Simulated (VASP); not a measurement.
## CdPbSO: pressure against volume, fitted and tested on a withheld row

System: CdPbSO, 1 Pb, 1 Cd, 1 S and 1 O in the cell, space group P3m1. It takes the structure of a Materials Project entry for PbS (space group 187 there), with some of its atoms replaced by other elements, volume scaled by an estimate. From the study “A VASP study of CdPbSO (AM05): structure first, properties next”.

Method: AM05; plane waves and PAW (Pb_d, Cd, S, O); invented cell; AM05; plane waves and PAW (Pb_d, Cd, S, O); invented cell (VASP 6.6.1). Settings shared by all rows: PAW release PBE 64, 8×8×4 k-mesh, ENCUT 520 eV, ISMEAR 0, SIGMA 0.05 eV. Spin-orbit coupling is left out, and with elements this heavy it would split and shift bands near the edges, and it can change the kind of a small gap. All values are for a static lattice at zero temperature.

Each row is one run; the cell is scaled evenly and the fractional positions agree within 0.0002.

Results; the value marked ? is withheld:

```tsv
volume (Å³/atom)	pressure (GPa)
18.051	5.665
18.436	3.558
18.82	1.676
19.204	-0.003
19.588	-1.501
19.972	-2.840
20.356	?
```

**Question.** Choose a law, fit it, and give the withheld pressure (volume = 20.356 Å³/atom).

**Law.** The bulk modulus is B = −dP/d ln V, and it changes with volume, so the pressure is fitted as a parabola in u = ln(V/19.204). In symbols, P = c0 + c1 u + c2 u², with pressure in GPa.

**Fit.** Least squares on 6 rows gives c0 = -0.0066672, c1 = -79.6486 and c2 = 191.911.

```tsv
volume (Å³/atom)	u	computed	fit	computed − fit
18.051	-0.061918	5.665	5.6607	0.0043
18.436	-0.040813	3.558	3.5637	-0.0057
18.82	-0.020198	1.676	1.6804	-0.0044
19.204	0	-0.003	-0.0067	0.0037
19.588	0.019799	-1.501	-1.5084	0.0074
19.972	0.039213	-2.840	-2.8348	-0.0052
```

At V = 19.204, where u = 0, the slope gives B = −dP/d ln V = 79.6 GPa. The fit crosses zero pressure at u = -8.4e-5, V = 19.2 Å³/atom.

Shape and fractional positions are held, so this modulus can lie above that of a cell free to relax.

**Prediction.** At volume = 20.356 Å³/atom, u = 0.058257, so the law predicts -3.9954 GPa. The computed value is -4.035 GPa, 0.0396 below the prediction (1.0 % of it). The row lies beyond the fitted rows, so this is an extrapolation. The miss is 7.5 times the rms residual of the fit, 0.0052.

Measured cost of this study's runs, whether or not they are used above (VASP, SCF, AM05, CdPbSO, 4 atoms, k-mesh 8×8×4, cutoff 520 eV): 7 runs, 45 to 70 s each, on 2 MPI ranks of AMD EPYC 7R43 (Zen 3), shared host.

[Lines on the potential files, build, host, timing and source positions are cut from VASP's logs without a mark.]

[Logs are printed without paths, hosts, clocks, repeated set-up lines and the standing remarks that a program may print on its own settings, such as how far it seeks lower states.]

[Hosts, paths, dates, database ids (printed as entryN), source tags and the programs' standing remarks are cut or masked in the printed files.]

[A measured line is paired with the nearest computed mode of its activity, which favours agreement.]

[In band tables of VASP the shares of atoms and orbitals are scaled to a sum of 1 inside the atoms' spheres.]
